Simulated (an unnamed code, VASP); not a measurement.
**Cross-check of TaC between VASP and the unnamed code**

One calculation is typed for both programs; each brings its own data sets. How far apart do they land? The cell is taken from a series of runs on this material, whose earlier steps may have relaxed, scaled, displaced or heated it; both programs get it as it stands.

Calculated with the unnamed code; plane waves, with VASP 6.6.1 beside it; PBEsol.

## (1) The structure

The structure is tetragonal, space group I4/mmm (No. 139). Conventional cell: a = 3.202 Å, b = 3.202 Å, c = 4.416 Å, α = 90.00°, β = 90.00°, γ = 90.00°. Nearest to C lie 6 Ta at 2.21 to 2.26 Å. Ta has 6 C at 2.21 to 2.26 Å nearest. Farther neighbours are not listed.

Coordinates:

```xyz
2
Lattice="0.0000 2.2642 2.2080 2.2642 0.0000 2.2080 2.2642 2.2642 0.0000" Properties=species:S:1:pos:R:3 pbc="T T T"
C     2.2642    2.2642    2.2080
Ta    0.0000    0.0000    0.0000
```

## (2) VASP: zone-centre phonons, PBEsol, pair 1

Second derivatives magnify differences that forces hide, and they need a tight electronic threshold.

Lines of VASP's logs that name or quote its potential files are left out.

File INCAR:

```
SYSTEM = TaC
PREC = Accurate
ENCUT = 600
EDIFF = 1E-08
NELM = 120
ISMEAR = 1
SIGMA = 0.2
LREAL = .FALSE.
ALGO = Normal
GGA = PS
NBANDS = 13
LASPH = .TRUE.
LORBIT = 11
LWAVE = .FALSE.
LCHARG = .FALSE.
ISIF = 2
IBRION = 8
GGA_COMPAT = .FALSE.
KPAR = 2
```

File POSCAR:

```
TaC
1.0
    0.0000000000      2.2641566397      2.2080241924
    2.2641566397      0.0000000000      2.2080241924
    2.2641566397      2.2641566397      0.0000000000
C Ta
1 1
Direct
    0.5000000000      0.5000000000      0.5000000000
    0.0000000000      0.0000000000      0.0000000000
```

File KPOINTS:

```
Automatic mesh
0
Gamma
16 16 16
0 0 0
```

PAW data sets: C and Ta_pv (PBE family, release 64).

Command:

```console
mpirun -np 2 vasp_std
```

Numbers of over 12 decimals in the logs are rounded to 6 here.

The program printed:

```text
[banner, memory and clock lines left out]
running    2 mpi-ranks, on    1 nodes
 distrk:  each k-point on    1 cores,    2 groups
 distr:  one band on    1 cores,    1 groups

 POSCAR found type information on POSCAR C Ta
 POSCAR found :  2 types and       2 ions
|                                                                             |
|               ----> ADVICE to this user running VASP <----                  |
|                                                                             |
|     You enforced a specific xc type in the INCAR file but a different       |
|     [... a line on the potential file left out ...]
|     I HOPE YOU KNOW WHAT YOU ARE DOING!                                     |
|                                                                             |

 LDA part: xc-table for (Slater+PW92), standard interpolation
 POSCAR, INCAR and KPOINTS ok, starting setup
 FFT: planning ... GRIDC
 FFT: planning ... GRID_SOFT
 FFT: planning ... GRID
 WAVECAR not read
 entering main loop
       N       E                     dE             d eps       ncg     rms          rms(c)
DAV:   1     0.870935132762E+02    0.87094E+02   -0.86642E+03  9074   0.126E+03
DAV:   2    -0.236481788486E+02   -0.11074E+03   -0.10573E+03 10987   0.317E+02
DAV:   3    -0.267250338556E+02   -0.30769E+01   -0.30444E+01 11111   0.469E+01
DAV:   4    -0.267488569762E+02   -0.23823E-01   -0.23801E-01 10004   0.438E+00
DAV:   5    -0.267490172500E+02   -0.16027E-03   -0.16024E-03 11167   0.332E-01    0.237E+01
DAV:   6    -0.235673438560E+02    0.31817E+01   -0.86022E+00 10583   0.260E+01    0.875E+00
DAV:   7    -0.235202578243E+02    0.47086E-01   -0.41751E-01 10414   0.500E+00    0.571E+00
DAV:   8    -0.234905113347E+02    0.29746E-01   -0.12190E-01 10859   0.264E+00    0.109E+00
DAV:   9    -0.234850673111E+02    0.54440E-02   -0.15883E-02 10549   0.798E-01    0.138E-01
DAV:  10    -0.234850101128E+02    0.57198E-04   -0.86011E-04 11476   0.351E-01    0.443E-02
DAV:  11    -0.234849636156E+02    0.46497E-04   -0.10292E-04 10805   0.980E-02    0.907E-03
DAV:  12    -0.234849639925E+02   -0.37693E-06   -0.81902E-06 10734   0.262E-02    0.387E-03
DAV:  13    -0.234849635507E+02    0.44180E-06   -0.23680E-07 10907   0.424E-03    0.281E-03
DAV:  14    -0.234849635482E+02    0.24947E-08   -0.70181E-08 10659   0.217E-03
   1 F= -.23484964E+02 E0= -.23485498E+02  d E =0.160453E-02
 Linear response reoptimize wavefunctions to high precision
DAV:   1    -0.234849635453E+02    0.29236E-08   -0.75445E-10  6536   0.280E-04
DAV:   2    -0.234849635453E+02   -0.10914E-10   -0.69449E-11  4712   0.913E-05
 Linear response DOF=           4
 Linear response progress:
  Degree of freedom:   1/  4
       N       E                     dE             d eps       ncg     rms          rms(c)
RMM:   1    -0.121932875299E+00   -0.12193E+00    0.38833E-02 35728   0.206E+00
RMM:   2    -0.118382545192E+00    0.35503E-02   -0.32143E-03 27841   0.387E-01    0.141E-01
RMM:   3    -0.118722320644E+00   -0.33978E-03   -0.74672E-04 24648   0.169E-01    0.668E-02
RMM:   4    -0.119531692632E+00   -0.80937E-03   -0.39994E-04 26077   0.119E-01    0.166E-02
RMM:   5    -0.119557061598E+00   -0.25369E-04   -0.16165E-05 28789   0.310E-02    0.290E-03
RMM:   6    -0.119562271776E+00   -0.52102E-05   -0.12086E-06 28463   0.723E-03    0.113E-03
RMM:   7    -0.119554322990E+00    0.79488E-05   -0.13674E-07 29597   0.223E-03    0.210E-04
RMM:   8    -0.119556299502E+00   -0.19765E-05   -0.22503E-08 29793   0.700E-04    0.109E-04
RMM:   9    -0.119555105717E+00    0.11938E-05   -0.11018E-08 29155   0.279E-04    0.153E-05
RMM:  10    -0.119555064086E+00    0.41631E-07    0.17418E-11 33110   0.864E-05    0.869E-06
RMM:  11    -0.119555138731E+00   -0.74645E-07   -0.37771E-09 30884   0.279E-05    0.190E-06
RMM:  12    -0.119555150260E+00   -0.11529E-07    0.57274E-10 30272   0.101E-05    0.996E-07
RMM:  13    -0.119555149313E+00    0.94681E-09   -0.11382E-09 19789   0.435E-06    0.456E-07
 first order change of Fermi-energy   0.14556E-03
 force on displaced ion       1 direction 1 : -10.159   0.000   0.000
 Linear response progress:
  Degree of freedom:   2/  4
       N       E                     dE             d eps       ncg     rms          rms(c)
RMM:   1    -0.124486956682E+00   -0.12449E+00    0.32589E-02 19767   0.216E+00
RMM:   2    -0.120008950211E+00    0.44780E-02   -0.36077E-03 15637   0.411E-01    0.149E-01
RMM:   3    -0.120349353521E+00   -0.34040E-03   -0.85801E-04 13837   0.182E-01    0.708E-02
RMM:   4    -0.121198447541E+00   -0.84909E-03   -0.43408E-04 14699   0.124E-01    0.180E-02
RMM:   5    -0.121244136010E+00   -0.45688E-04   -0.19413E-05 15974   0.339E-02    0.320E-03
RMM:   6    -0.121254381019E+00   -0.10245E-04   -0.15210E-06 15938   0.813E-03    0.139E-03
RMM:   7    -0.121245934862E+00    0.84462E-05   -0.18759E-07 16144   0.257E-03    0.231E-04
RMM:   8    -0.121248200756E+00   -0.22659E-05   -0.28674E-08 16709   0.828E-04    0.128E-04
RMM:   9    -0.121247114265E+00    0.10865E-05   -0.20286E-08 16324   0.302E-04    0.141E-05
RMM:  10    -0.121247056582E+00    0.57683E-07   -0.11441E-08 18276   0.952E-05    0.894E-06
RMM:  11    -0.121247105936E+00   -0.49354E-07   -0.10110E-08 17519   0.278E-05    0.206E-06
RMM:  12    -0.121247117473E+00   -0.11537E-07    0.34830E-09 16232   0.104E-05    0.910E-07
RMM:  13    -0.121247116842E+00    0.63044E-09   -0.19031E-09 10778   0.471E-06    0.652E-07
 first order change of Fermi-energy  -0.12557E-04
 force on displaced ion       1 direction 3 :   0.000   0.000 -14.238
 Linear response progress:
  Degree of freedom:   3/  4
       N       E                     dE             d eps       ncg     rms          rms(c)
RMM:   1    -0.144175938188E+00   -0.14418E+00    0.10846E+01 16664   0.266E+01
RMM:   2    -0.172835292258E+00   -0.28659E-01   -0.28922E-02 25020   0.163E+00    0.113E-01
RMM:   3    -0.171859150707E+00    0.97614E-03   -0.17565E-03 29850   0.308E-01    0.553E-02
RMM:   4    -0.171098815466E+00    0.76034E-03   -0.23917E-04 31840   0.118E-01    0.203E-02
RMM:   5    -0.170834383642E+00    0.26443E-03   -0.21905E-05 32447   0.280E-02    0.423E-03
RMM:   6    -0.170828843624E+00    0.55400E-05   -0.47999E-06 30906   0.968E-03    0.948E-04
RMM:   7    -0.170825393839E+00    0.34498E-05   -0.16327E-06 33169   0.329E-03    0.381E-04
RMM:   8    -0.170826341569E+00   -0.94773E-06   -0.14461E-06 32255   0.141E-03    0.102E-04
RMM:   9    -0.170827421262E+00   -0.10797E-05   -0.77390E-07 31459   0.665E-04    0.439E-05
RMM:  10    -0.170827852768E+00   -0.43151E-06   -0.33602E-07 32068   0.350E-04    0.194E-05
RMM:  11    -0.170828110640E+00   -0.25787E-06   -0.29017E-07 32598   0.201E-04    0.217E-06
RMM:  12    -0.170828126355E+00   -0.15716E-07   -0.98468E-08 35564   0.108E-04    0.225E-06
RMM:  13    -0.170828117554E+00    0.88017E-08   -0.89280E-08 29158   0.640E-05    0.387E-06
 first order change of Fermi-energy  -0.59563E-05
 force on displaced ion       2 direction 1 : -10.164   0.000   0.000
 Linear response progress:
  Degree of freedom:   4/  4
       N       E                     dE             d eps       ncg     rms          rms(c)
RMM:   1    -0.140420632498E+00   -0.14042E+00    0.11186E+01  9418   0.270E+01
RMM:   2    -0.169894495276E+00   -0.29474E-01   -0.28268E-02 14031   0.162E+00    0.131E-01
RMM:   3    -0.168795456635E+00    0.10990E-02   -0.18816E-03 16549   0.329E-01    0.636E-02
RMM:   4    -0.167962575400E+00    0.83288E-03   -0.30368E-04 17511   0.135E-01    0.214E-02
RMM:   5    -0.167722161453E+00    0.24041E-03   -0.29063E-05 17975   0.306E-02    0.522E-03
RMM:   6    -0.167696705277E+00    0.25456E-04    0.17912E-07 17243   0.102E-02    0.107E-03
RMM:   7    -0.167690734856E+00    0.59704E-05    0.36293E-06 18272   0.346E-03    0.371E-04
RMM:   8    -0.167692166078E+00   -0.14312E-05    0.92280E-08 18064   0.150E-03    0.106E-04
RMM:   9    -0.167693404790E+00   -0.12387E-05    0.81623E-08 17347   0.723E-04    0.460E-05
RMM:  10    -0.167693925515E+00   -0.52072E-06    0.89962E-08 17632   0.408E-04    0.187E-05
RMM:  11    -0.167694138751E+00   -0.21324E-06    0.88437E-08 18992   0.221E-04    0.311E-06
RMM:  12    -0.167694178040E+00   -0.39290E-07    0.55461E-09 18720   0.125E-04    0.191E-06
RMM:  13    -0.167694158741E+00    0.19299E-07    0.40750E-09 17205   0.759E-05    0.446E-06
RMM:  14    -0.167694153740E+00    0.50017E-08   -0.38020E-09 13827   0.476E-05    0.572E-06
 first order change of Fermi-energy   0.19624E-03
 force on displaced ion       2 direction 3 :   0.000   0.000 -14.241
 Linear response finished
```

From OUTCAR (step 2):

```text
ion  position               nearest neighbor table
   1  0.500  0.500  0.500-   2 2.21   2 2.21   2 2.26   2 2.26   2 2.26   2 2.26
   2  0.000  0.000  0.000-   1 2.21   1 2.21   1 2.26   1 2.26   1 2.26   1 2.26

  LATTYP: Found a body centered tetragonal cell.
 ALAT       =     3.2020010272
 C/A-ratio  =     1.3791527071

 Subroutine GETGRP returns: Found 16 space group operations
 (whereof 16 operations were pure point group operations)

The static configuration has the point symmetry D_4h.

 Found    349 irreducible k-points:

   k-points           NKPTS =    349   k-points in BZ     NKDIM =    349   number of bands    NBANDS=     13

   dimension x,y,z NGX =    28 NGY =   28 NGZ =   28
   dimension x,y,z NGXF=    56 NGYF=   56 NGZF=   56

   ENCUT  =  600.0 eV  44.10 Ry    6.64 a.u.   6.32  6.32  6.40*2*pi/ulx,y,z

   NELECT =      15.0000    total number of electrons

 k-points in reciprocal lattice and weights: Automatic mesh
   0.00000000  0.00000000  0.00000000       0.000
   0.06250000  0.00000000  0.00000000       0.002
   0.12500000  0.00000000  0.00000000       0.002
   0.18750000  0.00000000  0.00000000       0.002
   0.25000000  0.00000000  0.00000000       0.002
   0.31250000  0.00000000  0.00000000       0.002
   0.37500000  0.00000000  0.00000000       0.002
   0.43750000  0.00000000  0.00000000       0.002
   0.50000000  0.00000000  0.00000000       0.001
[...]
-0.31250000  0.18750000  0.50000000       0.001
  -0.25000000  0.25000000  0.50000000       0.000

 average (electrostatic) potential at core
       1 -47.1707       2 -35.3364

  Total       -2.1498842     -2.1498842      0.1015523      0.0000000     -0.0000000      0.0000000
  in kB     -152.1524312   -152.1524312      7.1870983      0.0000000     -0.0000000      0.0000000
  external PRESSURE =     -99.0392547 kB  Pullay stress =       0.0000000 kB

  energy-cutoff  :      600.00
  volume of cell :       22.64
      direct lattice vectors                 reciprocal lattice vectors
     0.000000000  2.264156640  2.208024192    -0.220832778  0.220832778  0.226446794
     2.264156640  0.000000000  2.208024192     0.220832778 -0.220832778  0.226446794
     2.264156640  2.264156640  0.000000000     0.220832778  0.220832778 -0.226446794

 POSITION                                       TOTAL-FORCE (eV/Angst)
 -----------------------------------------------------------------------------------
      2.26416      2.26416      2.20802         0.000000      0.000000      0.000000
      0.00000      0.00000      0.00000         0.000000      0.000000      0.000000
 -----------------------------------------------------------------------------------
    total drift:                                0.000000      0.000000      0.000000

 Eigenvectors and eigenvalues of the dynamical matrix
 ----------------------------------------------------

   1 f  =   17.576739 THz   110.437907 2PiTHz  586.296897 cm-1    72.691518 meV
             X         Y         Z           dx          dy          dz
      2.264157  2.264157  2.208024     0.000000    0.000000   -0.968370
      0.000000  0.000000  0.000000     0.000000    0.000000    0.249518

   2 f  =   14.847024 THz    93.286601 2PiTHz  495.243404 cm-1    61.402329 meV
             X         Y         Z           dx          dy          dz
      2.264157  2.264157  2.208024     0.000000   -0.968360   -0.000000
      0.000000  0.000000  0.000000     0.000000    0.249556    0.000000

   3 f  =   14.847024 THz    93.286601 2PiTHz  495.243404 cm-1    61.402329 meV
             X         Y         Z           dx          dy          dz
      2.264157  2.264157  2.208024    -0.968360    0.000000    0.000000
      0.000000  0.000000  0.000000     0.249556    0.000000    0.000000

   4 f/i=    0.000470 THz     0.002951 2PiTHz    0.015668 cm-1     0.001943 meV
             X         Y         Z           dx          dy          dz
      2.264157  2.264157  2.208024     0.000000   -0.000000    0.249518
      0.000000  0.000000  0.000000     0.000000   -0.000000    0.968370

   5 f/i=    0.000982 THz     0.006170 2PiTHz    0.032753 cm-1     0.004061 meV
             X         Y         Z           dx          dy          dz
      2.264157  2.264157  2.208024    -0.249556    0.000000    0.000000
      0.000000  0.000000  0.000000    -0.968360    0.000000    0.000000

   6 f/i=    0.000982 THz     0.006170 2PiTHz    0.032753 cm-1     0.004061 meV
             X         Y         Z           dx          dy          dz
      2.264157  2.264157  2.208024     0.000000   -0.249556   -0.000000
      0.000000  0.000000  0.000000     0.000000   -0.968360   -0.000000

 ELASTIC MODULI CONTR FROM IONIC RELAXATION (kBar)
 Direction    XX          YY          ZZ          XY          YZ          ZX
 --------------------------------------------------------------------------------
 XX           0.0000      0.0000      0.0000      0.0000      0.0000      0.0000
 YY           0.0000      0.0000      0.0000      0.0000      0.0000      0.0000
 ZZ           0.0000      0.0000      0.0000      0.0000      0.0000      0.0000
 XY           0.0000      0.0000      0.0000      0.0000      0.0000      0.0000
 YZ           0.0000      0.0000      0.0000      0.0000      0.0000      0.0000
 ZX           0.0000      0.0000      0.0000      0.0000      0.0000      0.0000
 --------------------------------------------------------------------------------
```

This run has no spin polarisation. Its electron count is odd, so without a moment it is a metal by construction. The PAW data sets were made with PBE, which is usual practice but a small mismatch for other functionals.

(Part 1 of 2 ends here.)

[Lines on the potential files, build, host, timing and source positions are cut from VASP's logs without a mark.]

[Logs are printed without paths, hosts, clocks, repeated set-up lines and the standing remarks that a program may print on its own settings, such as how far it seeks lower states.]

[Hosts, paths, dates, database ids (printed as entryN), source tags and the programs' standing remarks are cut or masked in the printed files.]

[VASP runs that did not converge can be left out without a line of their own.]
